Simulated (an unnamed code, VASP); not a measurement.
# Cross-check of CuSiO3 between VASP and the unnamed code

One calculation is typed for both programs; each brings its own data sets. How far apart do they land? The two relaxations start from unlike cells of this crystal (the structure described is the unnamed code's start), so only their ends are compared.

Main program and level: unnamed code; plane waves, with VASP 6.6.1 beside it; PBE, DFT+U.

## Step 1: Set-up

The structure is orthorhombic, space group Pmma (No. 51). The conventional cell has a = 8.958 Å, b = 2.860 Å, c = 4.918 Å, α = 90.00°, β = 90.00°, γ = 90.00°. Nearest to Si lie 4 O at 1.64 to 1.67 Å. Cu has 4 O at 1.93 Å nearest. Nearest to O lie 1 Si at 1.64 Å and 2 Cu at 1.93 Å. Nearest to O lie 2 Si at 1.67 Å. Farther neighbours and most contacts between anions are not listed.

## Step 2: VASP: relaxation of cell and atoms, PBE, DFT+U

The relaxed volume is the usual yardstick between codes: in a stiff, nearly cubic crystal its relative difference is about their pressure difference at one cell divided by the bulk modulus.

Lines of VASP's logs that name or quote its potential files are left out.

INCAR reads:

```
SYSTEM = CuSiO3
PREC = Accurate
ENCUT = 600
EDIFF = 1E-07
NELM = 200
ISMEAR = -1
SIGMA = 0.05
LREAL = .FALSE.
ALGO = Normal
GGA = PE
NBANDS = 43
LDAU = .TRUE.
LDAUTYPE = 2
LDAUL = -1 2 -1
LDAUU = 0 3.5 0
LDAUJ = 0 0 0
LDAUPRINT = 1
LASPH = .TRUE.
LMAXMIX = 4
LORBIT = 11
LWAVE = .FALSE.
LCHARG = .FALSE.
ISIF = 3
IBRION = 2
NSW = 80
EDIFFG = -0.005
GGA_COMPAT = .FALSE.
NELMIN = 4
KPAR = 2
```

POSCAR reads:

```
CuSiO3
1.0
    9.2762632184      0.0000000000      0.0000000000
    0.0000000000      2.8744854598      0.0000000000
    0.0000000000      0.0000000000      4.9324736347
Si Cu O
2 2 6
Direct
    0.7499999721      0.5000001748      0.8572961618
    0.2500000279      0.5000001748      0.1427038382
    0.4999999442      0.0000000000      0.5000000000
    0.0000000000      0.0000000000      0.5000000000
    0.6020145448      0.5000001748      0.6732504717
    0.3979854552      0.5000001748      0.3267495283
    0.8979853994      0.5000001748      0.6732504717
    0.1020146006      0.5000001748      0.3267495283
    0.2500000279      0.0000000000      0.9685280417
    0.7499999721      0.0000000000      0.0314719583
```

KPOINTS reads:

```
Automatic mesh
0
Gamma
3 9 6
0 0 0
```

Potentials, in the order of the species: Si, Cu and O (PBE family, release 64).

Launch:

```
$ mpirun -np 2 vasp_std
```

Numbers of over 12 decimals in the logs are rounded to 6 here.

Output:

```text
[banner, memory and clock lines left out]
running    2 mpi-ranks, on    1 nodes
 distrk:  each k-point on    1 cores,    2 groups
 distr:  one band on    1 cores,    1 groups

 POSCAR found type information on POSCAR SiCuO
 POSCAR found :  3 types and      10 ions
 LDA part: xc-table for (Slater+PW92), standard interpolation
 POSCAR, INCAR and KPOINTS ok, starting setup
 FFT: planning ... GRIDC
 FFT: planning ... GRID_SOFT
 FFT: planning ... GRID
 WAVECAR not read
 entering main loop
       N       E                     dE             d eps       ncg     rms          rms(c)
DAV:   1     0.862237841489E+03    0.86224E+03   -0.32924E+04  3443   0.201E+03
DAV:   2     0.781075953399E+02   -0.78413E+03   -0.71168E+03  3776   0.495E+02
DAV:   3    -0.652734752353E+02   -0.14338E+03   -0.13848E+03  4128   0.229E+02
DAV:   4    -0.747574503923E+02   -0.94840E+01   -0.93294E+01  5032   0.609E+01
DAV:   5    -0.750225505016E+02   -0.26510E+00   -0.26433E+00  4760   0.955E+00    0.246E+01
DAV:   6    -0.654086014823E+02    0.96139E+01   -0.65021E+01  5176   0.108E+02    0.133E+01
DAV:   7    -0.636471369131E+02    0.17615E+01   -0.12496E+01  4645   0.113E+02    0.622E+00
DAV:   8    -0.637601061946E+02   -0.11297E+00   -0.29124E+00  5400   0.219E+01    0.248E+00
DAV:   9    -0.637676229217E+02   -0.75167E-02   -0.27050E-01  5256   0.321E+00    0.839E-01
DAV:  10    -0.637725406175E+02   -0.49177E-02   -0.14236E-02  4320   0.110E+00    0.247E-01
DAV:  11    -0.637737064265E+02   -0.11658E-02   -0.27836E-03  5280   0.492E-01    0.955E-02
DAV:  12    -0.637737820806E+02   -0.75654E-04   -0.32614E-04  4696   0.145E-01    0.471E-02
DAV:  13    -0.637738519417E+02   -0.69861E-04   -0.19849E-04  4824   0.106E-01    0.164E-02
DAV:  14    -0.637738523569E+02   -0.41520E-06   -0.28451E-05  5952   0.593E-02    0.527E-03
DAV:  15    -0.637738524387E+02   -0.81743E-07   -0.40292E-06  5136   0.246E-02    0.227E-03
DAV:  16    -0.637738528640E+02   -0.42534E-06   -0.14254E-06  4920   0.105E-02    0.139E-03
DAV:  17    -0.637738528260E+02    0.37991E-07   -0.10076E-07  3048   0.314E-03
   1 F= -.63773853E+02 E0= -.63753525E+02  d E =-.637739E+02
[...]
2 F= -.63773862E+02 E0= -.63753516E+02  d E =-.892187E-05
[...]
3 F= -.63773864E+02 E0= -.63753524E+02  d E =-.110369E-04
 curvature:  -0.32 expect dE=-0.244E-05 dE for cont linesearch -0.234E-07
 trial: gam= 0.31535 g(F)=  0.587E-05 g(S)=  0.173E-05 ort =-0.145E-05 (trialstep = 0.943E+00)
 search vector abs. value=  0.953E-05
 bond charge predicted
       N       E                     dE             d eps       ncg     rms          rms(c)
DAV:   1    -0.637738668394E+02   -0.29664E-05   -0.19608E-03  3654   0.272E-01    0.230E-02
DAV:   2    -0.637738667454E+02    0.93974E-07   -0.79496E-05  5320   0.878E-02    0.769E-03
DAV:   3    -0.637738656558E+02    0.10897E-05   -0.33305E-06  5528   0.511E-02    0.522E-03
DAV:   4    -0.637738653749E+02    0.28087E-06   -0.15308E-06  5192   0.288E-02    0.204E-03
DAV:   5    -0.637738653700E+02    0.49049E-08   -0.24883E-07  3160   0.104E-02
   4 F= -.63773865E+02 E0= -.63753548E+02  d E =-.150714E-05
 trial-energy change:   -0.000002  1 .order   -0.000002   -0.000007    0.000002
 step:   0.6008(harm=  0.6961)  dis= 0.00015  next Energy=   -63.773866 (dE=-0.197E-05)
 reached required accuracy - stopping structural energy minimisation
```

OUTCAR, selected parts (step 2):

```text
ion  position               nearest neighbor table
   1  0.750  0.500  0.857-   5 1.65   7 1.65  10 1.67  10 1.67
   2  0.250  0.500  0.143-   6 1.65   8 1.65   9 1.67   9 1.67
   3  0.500  0.000  0.500-   6 1.92   5 1.92   6 1.92   5 1.92
   4  0.000  0.000  0.500-   7 1.92   8 1.92   7 1.92   8 1.92
   5  0.602  0.500  0.673-   1 1.65   3 1.92   3 1.92
   6  0.398  0.500  0.327-   2 1.65   3 1.92   3 1.92
   7  0.898  0.500  0.673-   1 1.65   4 1.92   4 1.92
   8  0.102  0.500  0.327-   2 1.65   4 1.92   4 1.92
   9  0.250  0.000  0.969-   2 1.67   2 1.67
  10  0.750  0.000  0.031-   1 1.67   1 1.67

  LATTYP: Found a simple orthorhombic cell.
 ALAT       =     2.8744854598
 B/A-ratio  =     1.7159501078
 C/A-ratio  =     3.2271038932

 Subroutine GETGRP returns: Found  8 space group operations
 (whereof  4 operations were pure point group operations)

The static configuration has the point symmetry C_2h.
 The point group associated with its full space group is D_2h.

 Found     40 irreducible k-points:

   k-points           NKPTS =     40   k-points in BZ     NKDIM =     40   number of bands    NBANDS=     43

   dimension x,y,z NGX =    80 NGY =   24 NGZ =   40
   dimension x,y,z NGXF=   160 NGYF=   48 NGZF=   80

   ENCUT  =  600.0 eV  44.10 Ry    6.64 a.u.  18.53  5.74  9.85*2*pi/ulx,y,z

   NELECT =      66.0000    total number of electrons

 k-points in reciprocal lattice and weights: Automatic mesh
   0.00000000  0.00000000  0.00000000       0.006
   0.33333333  0.00000000  0.00000000       0.012
   0.00000000  0.11111111  0.00000000       0.012
   0.33333333  0.11111111  0.00000000       0.025
   0.00000000  0.22222222  0.00000000       0.012
   0.33333333  0.22222222  0.00000000       0.025
   0.00000000  0.33333333  0.00000000       0.012
   0.33333333  0.33333333  0.00000000       0.025
   0.00000000  0.44444444  0.00000000       0.012
[...]
0.00000000  0.44444444  0.50000000       0.012
   0.33333333  0.44444444  0.50000000       0.025

atom =   3  type =  2  l = 2

 onsite density matrix

spin component  1

  0.8492 -0.1095  0.0000  0.0000  0.0000
 -0.1095  0.8745  0.0000  0.0000  0.0000
  0.0000  0.0000  0.9696  0.0061 -0.0020
  0.0000  0.0000  0.0061  0.9595  0.0082
  0.0000  0.0000 -0.0020  0.0082  0.9693

spin component  2

 occupancies and eigenvectors

  o =  0.7517  v = -0.7466 -0.6653  0.0000  0.0000  0.0000  0.0000  0.0000  0.0000  0.0000  0.0000      0.0000  0.0000  0.0000  0.0000  0.0000  0.0000  0.0000  0.0000  0.0000  0.0000
  o =  0.7517  v =  0.0000  0.0000  0.0000  0.0000  0.0000 -0.7466 -0.6653  0.0000  0.0000  0.0000      0.0000  0.0000  0.0000  0.0000  0.0000  0.0000  0.0000  0.0000  0.0000  0.0000
  o =  0.9525  v =  0.0000  0.0000  0.3468 -0.8254  0.4453  0.0000  0.0000  0.0000  0.0000  0.0000      0.0000  0.0000  0.0000  0.0000  0.0000  0.0000  0.0000  0.0000  0.0000  0.0000
  o =  0.9525  v =  0.0000  0.0000  0.0000  0.0000  0.0000  0.0000  0.0000  0.3468 -0.8254  0.4453      0.0000  0.0000  0.0000  0.0000  0.0000  0.0000  0.0000  0.0000  0.0000  0.0000
  o =  0.9714  v =  0.0000  0.0000  0.8511  0.0775 -0.5192  0.0000  0.0000  0.0000  0.0000  0.0000      0.0000  0.0000  0.0000  0.0000  0.0000  0.0000  0.0000  0.0000  0.0000  0.0000
  o =  0.9714  v =  0.0000  0.0000  0.0000  0.0000  0.0000  0.0000  0.0000  0.8511  0.0775 -0.5192      0.0000  0.0000  0.0000  0.0000  0.0000  0.0000  0.0000  0.0000  0.0000  0.0000
  o =  0.9721  v = -0.6653  0.7466  0.0000  0.0000  0.0000  0.0000  0.0000  0.0000  0.0000  0.0000      0.0000  0.0000  0.0000  0.0000  0.0000  0.0000  0.0000  0.0000  0.0000  0.0000
  o =  0.9721  v =  0.0000  0.0000  0.0000  0.0000  0.0000 -0.6653  0.7466  0.0000  0.0000  0.0000      0.0000  0.0000  0.0000  0.0000  0.0000  0.0000  0.0000  0.0000  0.0000  0.0000
  o =  0.9745  v =  0.0000  0.0000  0.0000  0.0000  0.0000  0.0000  0.0000 -0.3941 -0.5591 -0.7294      0.0000  0.0000  0.0000  0.0000  0.0000  0.0000  0.0000  0.0000  0.0000  0.0000
  o =  0.9745  v =  0.0000  0.0000 -0.3941 -0.5591 -0.7294  0.0000  0.0000  0.0000  0.0000  0.0000      0.0000  0.0000  0.0000  0.0000  0.0000  0.0000  0.0000  0.0000  0.0000  0.0000

atom =   4  type =  2  l = 2

 onsite density matrix

spin component  1

  0.8492  0.1095  0.0000  0.0000  0.0000
  0.1095  0.8745  0.0000  0.0000  0.0000
  0.0000  0.0000  0.9696 -0.0061 -0.0020
  0.0000  0.0000 -0.0061  0.9595 -0.0082
  0.0000  0.0000 -0.0020 -0.0082  0.9693

spin component  2

 occupancies and eigenvectors

  o =  0.7517  v = -0.7466  0.6653  0.0000  0.0000  0.0000  0.0000  0.0000  0.0000  0.0000  0.0000      0.0000  0.0000  0.0000  0.0000  0.0000  0.0000  0.0000  0.0000  0.0000  0.0000
  o =  0.7517  v =  0.0000  0.0000  0.0000  0.0000  0.0000 -0.7466  0.6653  0.0000  0.0000  0.0000      0.0000  0.0000  0.0000  0.0000  0.0000  0.0000  0.0000  0.0000  0.0000  0.0000
  o =  0.9525  v =  0.0000  0.0000  0.3468  0.8254  0.4453  0.0000  0.0000  0.0000  0.0000  0.0000      0.0000  0.0000  0.0000  0.0000  0.0000  0.0000  0.0000  0.0000  0.0000  0.0000
  o =  0.9525  v =  0.0000  0.0000  0.0000  0.0000  0.0000  0.0000  0.0000  0.3468  0.8254  0.4453      0.0000  0.0000  0.0000  0.0000  0.0000  0.0000  0.0000  0.0000  0.0000  0.0000
  o =  0.9714  v =  0.0000  0.0000  0.8511 -0.0775 -0.5192  0.0000  0.0000  0.0000  0.0000  0.0000      0.0000  0.0000  0.0000  0.0000  0.0000  0.0000  0.0000  0.0000  0.0000  0.0000
  o =  0.9714  v =  0.0000  0.0000  0.0000  0.0000  0.0000  0.0000  0.0000  0.8511 -0.0775 -0.5192      0.0000  0.0000  0.0000  0.0000  0.0000  0.0000  0.0000  0.0000  0.0000  0.0000
  o =  0.9721  v =  0.6653  0.7466  0.0000  0.0000  0.0000  0.0000  0.0000  0.0000  0.0000  0.0000      0.0000  0.0000  0.0000  0.0000  0.0000  0.0000  0.0000  0.0000  0.0000  0.0000
  o =  0.9721  v =  0.0000  0.0000  0.0000  0.0000  0.0000  0.6653  0.7466  0.0000  0.0000  0.0000      0.0000  0.0000  0.0000  0.0000  0.0000  0.0000  0.0000  0.0000  0.0000  0.0000
  o =  0.9745  v =  0.0000  0.0000  0.0000  0.0000  0.0000  0.0000  0.0000  0.3941 -0.5591  0.7294      0.0000  0.0000  0.0000  0.0000  0.0000  0.0000  0.0000  0.0000  0.0000  0.0000
  o =  0.9745  v =  0.0000  0.0000  0.3941 -0.5591  0.7294  0.0000  0.0000  0.0000  0.0000  0.0000      0.0000  0.0000  0.0000  0.0000  0.0000  0.0000  0.0000  0.0000  0.0000  0.0000

 average (electrostatic) potential at core
       1 -86.9253       2 -86.9253       3 -67.3052       4 -67.3052       5 -72.5308
       6 -72.5308       7 -72.5307       8 -72.5307       9 -72.9671      10 -72.9671

 E-fermi :   2.9043

 k-point     1 :       0.0000    0.0000    0.0000
  band No.  band energies     occupation
    ...
     28       0.1273      2.00000
     29       0.5266      2.00000
     30       0.6211      2.00000
     31       0.9963      2.00000
     32       1.7522      2.00000
     33       3.3167      0.00052
     34       3.5304      0.00001
     35       5.5561      0.00000
     36       7.0247      0.00000
     37       8.5104      0.00000
    ...

 k-point     2 :       0.3333    0.0000    0.0000
  band No.  band energies     occupation
    ...
     28       0.1269      2.00000
     29       0.5662      2.00000
     30       0.6227      2.00000
     31       1.2208      2.00000
     32       1.5874      2.00000
     33       3.3712      0.00018
     34       3.4779      0.00002
     35       5.9042      0.00000
     36       6.6493      0.00000
     37       8.2757      0.00000
    ...

 k-point     3 :       0.0000    0.1111    0.0000
  band No.  band energies     occupation
    ...
     28       0.5824      2.00000
     29       0.5988      2.00000
     30       0.6115      2.00000
     31       0.9666      2.00000
     32       1.6806      2.00000
     33       3.0609      0.08362
     34       3.3649      0.00020
     35       6.0709      0.00000
     36       7.4917      0.00000
     37       8.6361      0.00000
    ...

 k-point     4 :       0.3333    0.1111    0.0000
  band No.  band energies     occupation
    ...
     28       0.4835      2.00000
     29       0.5571      2.00000
     30       0.6219      2.00000
     31       1.2023      2.00000
     32       1.5342      2.00000
     33       3.1338      0.02012
     34       3.2833      0.00102
     35       6.3964      0.00000
     36       7.1055      0.00000
     37       8.5910      0.00000
    ...

 k-point     5 :       0.0000    0.2222    0.0000
  band No.  band energies     occupation
    ...
     29       0.8342      2.00000
     30       0.8388      2.00000
     31       1.1185      2.00000
     32       1.4642      2.00000
     33       2.7391      1.92917
     34       3.0873      0.05020
     35       7.2240      0.00000
     36       8.4135      0.00000
     37       8.8955      0.00000
     38       9.9014      0.00000
    ...

 k-point     6 :       0.3333    0.2222    0.0000
  band No.  band energies     occupation
    ...
     29       0.7627      2.00000
     30       0.7747      2.00000
     31       1.2171      2.00000
     32       1.3800      2.00000
     33       2.8252      1.65921
     34       2.9967      0.27221
     35       7.4713      0.00000
     36       8.0333      0.00000
     37       9.1672      0.00000
     38       9.7429      0.00000
    ...

  Total       -0.0154160      0.0251043      0.0005010      0.0000000      0.0000000      0.0000000
  in kB       -0.1878857      0.3059641      0.0061064      0.0000000      0.0000000      0.0000000
  external PRESSURE =       0.0413949 kB  Pullay stress =       0.0000000 kB

  energy-cutoff  :      600.00
  volume of cell :      131.46
      direct lattice vectors                 reciprocal lattice vectors
     9.273828755  0.000000000 -0.000000000     0.107830328  0.000000000 -0.000000000
     0.000000000  2.874196563  0.000000000     0.000000000  0.347923316  0.000000000
     0.000000000  0.000000000  4.931888622     0.000000000  0.000000000  0.202762081

 POSITION                                       TOTAL-FORCE (eV/Angst)
 -----------------------------------------------------------------------------------
      6.95537      1.43710      4.22791        -0.000000      0.000000     -0.001931
      2.31846      1.43710      0.70398        -0.000000      0.000000      0.001931
      4.63691      0.00000      2.46594        -0.000000      0.000000     -0.000000
      0.00000      0.00000      2.46594        -0.000000      0.000000     -0.000000
      5.58266      1.43710      3.32017         0.002815      0.000000      0.002665
      3.69117      1.43710      1.61171        -0.002815      0.000000     -0.002665
      8.32809      1.43710      3.32017        -0.002815      0.000000      0.002665
      0.94574      1.43710      1.61171         0.002815      0.000000     -0.002665
      2.31846      0.00000      4.77663        -0.000000      0.000000      0.000189
      6.95537      0.00000      0.15526        -0.000000      0.000000     -0.000189
 -----------------------------------------------------------------------------------
    total drift:                                0.002820     -0.000457     -0.001564

  FREE ENERGIE OF THE ION-ELECTRON SYSTEM (eV)
  ---------------------------------------------------
  free  energy   TOTEN  =       -63.7738653700 eV

  energy  without entropy=      -63.7332313569  energy(sigma->0) =      -63.75354836

 reached required accuracy - stopping structural energy minimisation

 total charge
# of ion       s       p       d       tot
------------------------------------------
    1        0.654   0.952   0.000   1.606
    2        0.654   0.952   0.000   1.606
    3        0.354   0.382   9.222   9.958
    4        0.354   0.382   9.222   9.958
    5        1.555   3.542   0.000   5.098
    6        1.555   3.542   0.000   5.098
    7        1.555   3.542   0.000   5.098
    8        1.555   3.542   0.000   5.098
    9        1.550   3.610   0.000   5.160
   10        1.550   3.610   0.000   5.160
--------------------------------------------------
tot         11.336  24.058  18.445  53.839
```

This run has no spin polarisation, so a moment on Cu, if there is one, isn't seen.

(Continued in part 2 of 2.)

[Lines on the potential files, build, host, timing and source positions are cut from VASP's logs without a mark.]

[Logs are printed without paths, hosts, clocks, repeated set-up lines and the standing remarks that a program may print on its own settings, such as how far it seeks lower states.]

[Hosts, paths, dates, database ids (printed as entryN), source tags and the programs' standing remarks are cut or masked in the printed files.]

[VASP runs that did not converge can be left out without a line of their own.]
